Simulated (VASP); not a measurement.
# SnPHO3: interstitial B from one void to a neighbouring one

How hard is this move in SnPHO3: interstitial B from one void to a neighbouring one? Both ends are relaxed first, then a band of images between them. The start is a cell from a database of measured crystal structures.

Calculated with VASP 6.6.1; PBE; plane waves and PAW (Sn, P, O, H), in the first sound run; inputs show where later runs differ.

**1. The host crystal**

Symmetry: Cc, No. 9, monoclinic system. Conventional cell: a = 7.237 Å, b = 12.837 Å, c = 4.805 Å, α = 90.00°, β = 119.25°, γ = 90.00°. Nearest to Sn lie 3 O at 2.16 to 2.21 Å. Nearest to P lie 1 H at 1.41 Å and 3 O at 1.54 to 1.55 Å. Nearest to O lie 1 P at 1.55 Å and 1 Sn at 2.18 Å. O has 1 P at 1.54 Å and 1 Sn at 2.16 Å nearest. Nearest to O lie 1 P at 1.54 Å and 1 Sn at 2.21 Å. Nearest to H lie 1 P at 1.41 Å. Farther neighbours and most contacts between anions are not listed.

As a file:

```xyz
12
Lattice="3.6180 -6.4183 0.0487 3.6180 6.4183 0.0487 -2.4039 0.0000 4.1608" Properties=species:S:1:pos:R:3 pbc="T T T"
Sn    3.0659   -4.6060    2.5215
Sn    4.2678    4.6060    0.4412
P     2.6520    1.8009    1.6512
P     1.4500   -1.8009    3.7316
O     1.5120    2.5159    2.4241
O     2.7140   -2.5159    0.3437
O     3.8566    2.7330    1.4290
O     2.6547   -2.7330    3.5094
O     2.1481    1.0914    0.3759
O     0.9462   -1.0914    2.4563
H     3.1531    0.7781    2.4826
H     4.3551   -0.7781    0.4022
```

**2. Relax the host again, on a new basis**

The volume changed by more than 5 %, so the plane waves of the start no longer fit; a second relaxation removes that error.

The input, INCAR:

```
SYSTEM = SnPHO3
PREC = Normal
ENCUT = 520
EDIFF = 1E-05
NELM = 120
ISMEAR = 0
SIGMA = 0.1
LREAL = Auto
ALGO = Fast
GGA = PE
NBANDS = 40
LORBIT = 11
LWAVE = .FALSE.
LCHARG = .FALSE.
KPAR = 3
LASPH = .TRUE.
IBRION = 2
NSW = 30
ISIF = 3
EDIFFG = -0.03
POTIM = 0.4
```

The input, POSCAR:

```
SnPHO3
1.0
    3.6179593901     -6.4183021579      0.0487249512
    3.6179593901      6.4183021579      0.0487249512
   -2.4038792116      0.0000000000      4.1607604646
Sn P O H
2 2 6 2
Direct
    0.9790208120      0.2613899077      0.5915042516
    0.2613899077      0.9790208120      0.0915042516
    0.3541984577      0.6347870333      0.3852701134
    0.6347870333      0.3541984577      0.8852701134
    0.2034121404      0.5953939609      0.5732513361
    0.5953939609      0.2034121404      0.0732513361
    0.4291864860      0.8549933868      0.3284127063
    0.8549933868      0.4291864860      0.8284127063
    0.2393393598      0.4093808568      0.0827588136
    0.4093808568      0.2393393598      0.5827588136
    0.5684763114      0.6897012870      0.5819327791
    0.6897012870      0.5684763114      0.0819327791
```

The input, KPOINTS:

```
Automatic mesh
0
Gamma
3 3 4
0 0 0
```

PAW data sets: Sn, P, O and H (PBE family, release 64).

The run is started by

```bash
$ mpirun -np 3 vasp_std
```

The program printed:

```text
[banner, memory and clock lines left out]
running    3 mpi-ranks, on    1 nodes
 distrk:  each k-point on    1 cores,    3 groups
 distr:  one band on    1 cores,    1 groups

 POSCAR found type information on POSCAR SnP O H
 POSCAR found :  4 types and      12 ions
 LDA part: xc-table for (Slater+PW92), standard interpolation
 POSCAR, INCAR and KPOINTS ok, starting setup
 FFT: planning ... GRIDC
 FFT: planning ... GRID_SOFT
 FFT: planning ... GRID
 WAVECAR not read
 entering main loop
       N       E                     dE             d eps       ncg     rms          rms(c)
DAV:   1     0.352765542693E+03    0.35277E+03   -0.26441E+04  1120   0.123E+03
DAV:   2    -0.477950447101E+02   -0.40056E+03   -0.38680E+03  1400   0.271E+02
DAV:   3    -0.828139907883E+02   -0.35019E+02   -0.34721E+02  1344   0.870E+01
DAV:   4    -0.834277454955E+02   -0.61375E+00   -0.61217E+00  1464   0.118E+01
DAV:   5    -0.834376618287E+02   -0.99163E-02   -0.99108E-02  1360   0.148E+00    0.290E+01
RMM:   6    -0.734407501566E+02    0.99969E+01   -0.34753E+01  1120   0.251E+01    0.128E+01
RMM:   7    -0.734910010020E+02   -0.50251E-01   -0.34826E+00  1127   0.714E+00    0.611E+00
RMM:   8    -0.734002045641E+02    0.90796E-01   -0.53599E-01  1122   0.374E+00    0.887E-01
RMM:   9    -0.734117897812E+02   -0.11585E-01   -0.15198E-01  1208   0.143E+00    0.387E-01
RMM:  10    -0.734165938383E+02   -0.48041E-02   -0.34122E-02  1181   0.704E-01    0.227E-01
RMM:  11    -0.734168950680E+02   -0.30123E-03   -0.54349E-03  1178   0.326E-01    0.869E-02
RMM:  12    -0.734169384767E+02   -0.43409E-04   -0.15335E-03  1135   0.176E-01    0.323E-02
RMM:  13    -0.734170054585E+02   -0.66982E-04   -0.42172E-04  1209   0.872E-02    0.200E-02
RMM:  14    -0.734170090279E+02   -0.35694E-05   -0.82984E-05  1045   0.375E-02
   1 F= -.73417009E+02 E0= -.73417009E+02  d E =-.734170E+02
 curvature:   0.00 expect dE= 0.000E+00 dE for cont linesearch  0.000E+00
 trial: gam= 0.00000 g(F)=  0.247E-03 g(S)=  0.429E-03 ort = 0.000E+00 (trialstep = 0.100E+01)
 search vector abs. value=  0.675E-03
 bond charge predicted
       N       E                     dE             d eps       ncg     rms          rms(c)
DAV:   1    -0.734185083435E+02   -0.15029E-02   -0.47426E-02  1432   0.124E+00    0.269E-01
RMM:   2    -0.734173292235E+02    0.11791E-02   -0.37414E-03  1120   0.286E-01    0.771E-02
RMM:   3    -0.734173179071E+02    0.11316E-04   -0.50883E-04  1134   0.102E-01    0.286E-02
RMM:   4    -0.734173031277E+02    0.14779E-04   -0.77622E-05  1103   0.399E-02    0.101E-02
RMM:   5    -0.734173034276E+02   -0.29986E-06   -0.25093E-05   814   0.194E-02
   2 F= -.73417303E+02 E0= -.73417303E+02  d E =-.294400E-03
[... from here on, the cycles between the ionic steps are left out ...]
   3 F= -.73417303E+02 E0= -.73417303E+02  d E =-.293946E-03
   4 F= -.73417557E+02 E0= -.73417557E+02  d E =-.253605E-03
   5 F= -.73417618E+02 E0= -.73417618E+02  d E =-.314658E-03
   6 F= -.73417751E+02 E0= -.73417751E+02  d E =-.133124E-03
   7 F= -.73418006E+02 E0= -.73418006E+02  d E =-.388404E-03
   8 F= -.73417934E+02 E0= -.73417934E+02  d E =-.316309E-03
   9 F= -.73418067E+02 E0= -.73418067E+02  d E =-.449207E-03
  10 F= -.73418418E+02 E0= -.73418418E+02  d E =-.351399E-03
  11 F= -.73418496E+02 E0= -.73418496E+02  d E =-.429565E-03
  12 F= -.73418778E+02 E0= -.73418778E+02  d E =-.281950E-03
  13 F= -.73418869E+02 E0= -.73418869E+02  d E =-.372827E-03
 curvature:  -1.39 expect dE=-0.710E-03 dE for cont linesearch -0.143E-05
 trial: gam= 0.50824 g(F)=  0.467E-03 g(S)=  0.429E-04 ort =-0.542E-04 (trialstep = 0.505E+00)
 search vector abs. value=  0.120E-02
 bond charge predicted
       N       E                     dE             d eps       ncg     rms          rms(c)
DAV:   1    -0.734190998827E+02   -0.22506E-03   -0.26230E-02  1216   0.902E-01    0.766E-02
RMM:   2    -0.734190769550E+02    0.22928E-04   -0.65981E-04  1120   0.136E-01    0.246E-02
RMM:   3    -0.734190721109E+02    0.48441E-05   -0.69712E-05  1119   0.463E-02
  14 F= -.73419072E+02 E0= -.73419072E+02  d E =-.202880E-03
 trial-energy change:   -0.000203  1 .order   -0.000207   -0.000244   -0.000171
 step:   1.7021(harm=  1.7021)  dis= 0.00310  next Energy=   -73.419280 (dE=-0.411E-03)
 reached required accuracy - stopping structural energy minimisation
```

Wall time 2.7 min (3 MPI ranks of Intel Xeon Platinum 8259CL at 2.50GHz (Skylake/Cascade Lake), shared host); peak memory 0.83 GiB; 8.1 min of CPU time.

The logs omit lines about the potential files and the build; timing stands in the text.

From OUTCAR (step 2):

```text
ion  position               nearest neighbor table
   1  0.979  0.261  0.592-   8 2.16   5 2.18   9 2.21   3 3.31
   2  0.261  0.979  0.092-   7 2.16   6 2.18  10 2.21   4 3.31
   3  0.354  0.635  0.385-  11 1.41   7 1.54   9 1.54   5 1.55   1 3.31
   4  0.635  0.354  0.885-  12 1.41   8 1.54  10 1.54   6 1.55   2 3.31
   5  0.203  0.595  0.573-   3 1.55   1 2.18
   6  0.595  0.203  0.073-   4 1.55   2 2.18
   7  0.429  0.855  0.328-   3 1.54   2 2.16
   8  0.855  0.429  0.828-   4 1.54   1 2.16
   9  0.239  0.409  0.083-   3 1.54   1 2.21
  10  0.409  0.239  0.583-   4 1.54   2 2.21
  11  0.568  0.690  0.582-   3 1.41
  12  0.690  0.568  0.082-   4 1.41

  LATTYP: Found a base centered monoclinic cell.
 ALAT       =     7.2365749548
 B/A-ratio  =     1.7738508059
 C/A-ratio  =     0.6640246405
 COS(beta)  =    -0.4885540407

 Subroutine GETGRP returns: Found  2 space group operations
 (whereof  1 operations were pure point group operations)

The static configuration has the point symmetry C_1 .
 The point group associated with its full space group is C_1h.

 Found     14 irreducible k-points:

   k-points           NKPTS =     14   k-points in BZ     NKDIM =     14   number of bands    NBANDS=     40

   dimension x,y,z NGX =    42 NGY =   42 NGZ =   28
   dimension x,y,z NGXF=    84 NGYF=   84 NGZF=   56

   ENCUT  =  520.0 eV  38.22 Ry    6.18 a.u.  13.70 13.70  8.93*2*pi/ulx,y,z

   NELECT =      56.0000    total number of electrons

 k-points in reciprocal lattice and weights: Automatic mesh
   0.00000000  0.00000000  0.00000000       0.028
   0.33333333 -0.00000000 -0.00000000       0.111
   0.33333333  0.33333333 -0.00000000       0.056
  -0.33333333  0.33333333  0.00000000       0.056
  -0.00000000 -0.00000000  0.25000000       0.056
   0.33333333 -0.00000000  0.25000000       0.111
  -0.33333333 -0.00000000  0.25000000       0.111
   0.33333333  0.33333333  0.25000000       0.056
  -0.33333333  0.33333333  0.25000000       0.111
[...]
0.33333333  0.33333333  0.50000000       0.056
  -0.33333333  0.33333333  0.50000000       0.056

 average (electrostatic) potential at core
       1 -47.2345       2 -47.2345       3 -88.3779       4 -88.3779       5 -73.7595
       6 -73.7595       7 -73.7579       8 -73.7579       9 -73.6375      10 -73.6375
      11 -35.4107      12 -35.4107

 E-fermi :   1.3166

 k-point     1 :       0.0000    0.0000    0.0000
  band No.  band energies     occupation
    ...
     24      -1.0234      2.00000
     25      -0.7642      2.00000
     26      -0.6085      2.00000
     27       0.0756      2.00000
     28       0.7968      2.00000
     29       4.7769      0.00000
     30       5.6531      0.00000
     31       6.0405      0.00000
     32       6.1605      0.00000
     33       6.3455      0.00000
    ...

 k-point     2 :       0.3333   -0.0000   -0.0000
  band No.  band energies     occupation
    ...
     24      -0.9093      2.00000
     25      -0.8310      2.00000
     26      -0.6452      2.00000
     27       0.0988      2.00000
     28       0.6574      2.00000
     29       5.0141      0.00000
     30       5.5128      0.00000
     31       5.8380      0.00000
     32       6.2166      0.00000
     33       6.5770      0.00000
    ...

 k-point     3 :       0.3333    0.3333   -0.0000
  band No.  band energies     occupation
    ...
     24      -0.9000      2.00000
     25      -0.7449      2.00000
     26      -0.6974      2.00000
     27       0.1515      2.00000
     28       0.4543      2.00000
     29       5.3157      0.00000
     30       5.3313      0.00000
     31       5.6476      0.00000
     32       6.2234      0.00000
     33       6.7559      0.00000
    ...

  Total        0.0515221      0.1086380      0.0781212      0.0000000      0.0000000      0.0467373
  in kB        0.4205690      0.8867995      0.6376940      0.0000000      0.0000000      0.3815116
  external PRESSURE =       0.6483542 kB  Pullay stress =       0.0000000 kB

  energy-cutoff  :      520.00
  volume of cell :      196.28
      direct lattice vectors                 reciprocal lattice vectors
     3.629436920 -6.426487374  0.059265775     0.136479538 -0.077803000  0.078563499
     3.629436920  6.426487374  0.059265775     0.136479538  0.077803000  0.078563499
    -2.399463132  0.000000000  4.168317639    -0.003880974  0.000000000  0.237670886

 POSITION                                       TOTAL-FORCE (eV/Angst)
 -----------------------------------------------------------------------------------
      3.09457     -4.60925      2.54673        -0.011962     -0.022663     -0.003446
      4.29430      4.60925      0.46257        -0.011962      0.022663     -0.003446
      2.66400      1.80017      1.66172        -0.000510     -0.011152      0.022901
      1.46427     -1.80017      3.74588        -0.000510      0.011152      0.022901
      1.52806      2.51117      2.44509         0.020661      0.012117      0.003786
      2.72779     -2.51117      0.36093         0.020661     -0.012117      0.003786
      3.86664      2.73324      1.43506        -0.011423     -0.011856      0.005245
      2.66690     -2.73324      3.51922        -0.011423      0.011856      0.005245
      2.14893      1.09712      0.38749         0.002956      0.008445     -0.001712
      0.94920     -1.09712      2.47165         0.002956     -0.008445     -0.001712
      3.16815      0.77853      2.49307         0.000278     -0.005521     -0.026774
      4.36788     -0.77853      0.40892         0.000278      0.005521     -0.026774
 -----------------------------------------------------------------------------------
    total drift:                               -0.030278      0.000000      0.038021

  FREE ENERGIE OF THE ION-ELECTRON SYSTEM (eV)
  ---------------------------------------------------
  free  energy   TOTEN  =       -73.4190721109 eV

  energy  without entropy=      -73.4190721109  energy(sigma->0) =      -73.41907211

 reached required accuracy - stopping structural energy minimisation

 total charge
# of ion       s       p       d       tot
------------------------------------------
    1        1.585   0.980   0.216   2.780
    2        1.585   0.980   0.216   2.780
    3        0.932   1.502   0.000   2.434
    4        0.932   1.502   0.000   2.434
    5        1.571   3.552   0.000   5.124
    6        1.571   3.552   0.000   5.124
    7        1.568   3.575   0.000   5.144
    8        1.568   3.575   0.000   5.144
    9        1.571   3.558   0.000   5.130
   10        1.571   3.558   0.000   5.130
   11        0.602   0.023   0.000   0.625
   12        0.602   0.023   0.000   0.625
--------------------------------------------------
tot         15.659  26.382   0.432  42.472

[... 3 further parts left out ...]
```

The gap is read on the k-mesh alone, so it is an upper bound where the band edges lie off the mesh. The data set Sn keeps the semicore shell frozen, which is cheaper and a little less accurate. The run keeps the 2 symmetry operations of its start, so it cannot find a distortion of lower symmetry.

The steps of the relaxation:

```
step  energy less that of the first step (eV)  largest force (eV/Å)  pressure (GPa)  volume (Å³)
   1                                   0.0000                0.0375            0.16       194.74
   2                                  -0.0003                0.0480           -0.05       195.10
   3                                  -0.0003                0.0480           -0.05       195.09
   4                                  -0.0005                0.0379           -0.01       195.21
   5                                  -0.0006                0.0540            0.04       195.36
   6                                  -0.0007                0.0554            0.02       195.45
   7                                  -0.0010                0.0559            0.00       195.75
   8                                  -0.0009                0.1076           -0.04       196.34
   9                                  -0.0011                0.0573           -0.01       195.97
  10                                  -0.0014                0.0420           -0.04       196.07
  11                                  -0.0015                0.0612           -0.07       196.16
  12                                  -0.0018                0.0334           -0.01       196.18
  13                                  -0.0019                0.0368            0.05       196.21
  14                                  -0.0021                0.0273            0.06       196.28
```

```
     cell as run  before   after  change
           a (Å)   7.368   7.381  +0.2 %
           b (Å)   7.368   7.381  +0.2 %
           c (Å)   4.805   4.810  +0.1 %
           α (°)  103.88  103.79  -0.1 %
           β (°)  103.88  103.79  -0.1 %
           γ (°)  121.18  121.08  -0.1 %
volume (Å³/atom)   16.23   16.36  +0.8 %
```

The atoms that moved most (Å, as changes of fractional coordinates times the final cell):

```
atom      dx      dy      dz  length
 Sn2   0.012  -0.003   0.008   0.014
 Sn1   0.012   0.003   0.008   0.014
  O6   0.004   0.008   0.008   0.012
  O5   0.004  -0.008   0.008   0.012
  O7  -0.006  -0.003  -0.010   0.012
  O8  -0.006   0.003  -0.010   0.012
  O9  -0.007   0.004   0.004   0.009
 O10  -0.007  -0.004   0.004   0.009
```

Final coordinates:

```cif
data_structure
_symmetry_space_group_name_H-M 'P 1'
_symmetry_Int_Tables_number 1
_cell_length_a 7.3808
_cell_length_b 7.3808
_cell_length_c 4.8096
_cell_angle_alpha 103.790
_cell_angle_beta 103.790
_cell_angle_gamma 121.081
_cell_volume 196.28
loop_
_atom_site_label
_atom_site_type_symbol
_atom_site_fract_x
_atom_site_fract_y
_atom_site_fract_z
_atom_site_occupancy
Sn1 Sn 0.98104 0.26381 0.59327 1
Sn2 Sn 0.26381 0.98104 0.09327 1
P3 P 0.35407 0.63419 0.38460 1
P4 P 0.63419 0.35407 0.88460 1
O5 O 0.20527 0.59602 0.57520 1
O6 O 0.59602 0.20527 0.07520 1
O7 O 0.42781 0.85311 0.32607 1
O8 O 0.85311 0.42781 0.82607 1
O9 O 0.23837 0.40909 0.08376 1
O10 O 0.40909 0.23837 0.58376 1
H11 H 0.56768 0.68882 0.58024 1
H12 H 0.68882 0.56768 0.08024 1
```

A gap read on the k-mesh alone can miss the band edges.

Numbers from this step:

```yaml
electronic_cycles: 65
electrons: 56
free_energy_toten: -73.4191 eV
fermi_energy: 1.317 eV
labelled_metallic_from_the_levels_on_this_mesh: no
gap_on_the_k_mesh: 3.883 eV
least_direct_gap_on_the_k_mesh: 3.980 eV
```

The run ended after 14 ionic steps, 0.002 eV below its first step, once forces and stress met EDIFFG = -0.03.

[end of part 1 of 7]

[Lines on the potential files, build, host, timing and source positions are cut from VASP's logs without a mark.]

[Logs are printed without paths, hosts, clocks, repeated set-up lines and the standing remarks that a program may print on its own settings, such as how far it seeks lower states.]

[Hosts, paths, dates, database ids (printed as entryN), source tags and the programs' standing remarks are cut or masked in the printed files.]

[Runs that stopped without an error message from VASP are left out.]
